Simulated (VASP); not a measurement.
SrTe (rock salt): the bulk modulus from VASP (plane waves, PAW) at several levels of theory. Static lattice, third-order Birch-Murnaghan fit over five volumes. The measured value holds thermal and zero-point effects that the static calculation lacks.

```
level         bulk modulus (GPa)  error against measurement
------------  ------------------  -------------------------
LDA                         39.2                     -0.8 %
PBE                         32.3                    -18.2 %
PBEsol                      35.6                     -9.9 %
RPBE                        28.9                    -26.9 %
AM05                        33.4                    -15.3 %
PBE-D3(BJ)                  35.7                     -9.6 %
optB88-vdW                  35.2                    -10.9 %
rev-vdW-DF2                 35.0                    -11.5 %
revTPSS                     33.4                    -15.5 %
SCAN                        35.4                    -10.3 %
r2SCAN                      34.9                    -11.7 %
r2SCAN+rVV10                36.4                     -7.9 %
HSE06                       34.4                    -12.9 %
HSEsol                      36.8                     -6.7 %
```

Measured: 39.5 GPa (as given by S. C. Rakesh Roshan et al., ACS Applied Energy Materials (2021), arXiv:2110.13857).

The cell of the LDA run:

```yaml
crystal:
  lattice:
    - [0.00000, 3.26812, 3.26812]
    - [3.26812, 0.00000, 3.26812]
    - [3.26812, 3.26812, 0.00000]
  atoms:
    - { symbol: Sr, position: [0.00000, 0.00000, 0.00000] }
    - { symbol: Te, position: [0.50000, 0.50000, 0.50000] }
```

Only levels that ran to the end are used. Left out are those held back, those with too coarse a band path, GW runs whose mesh misses a band edge, hybrids' fits of cells that aren't cubic and levels without matching references; a question may draw on a part of the rest.

The compound is SrTe in the rock salt structure.
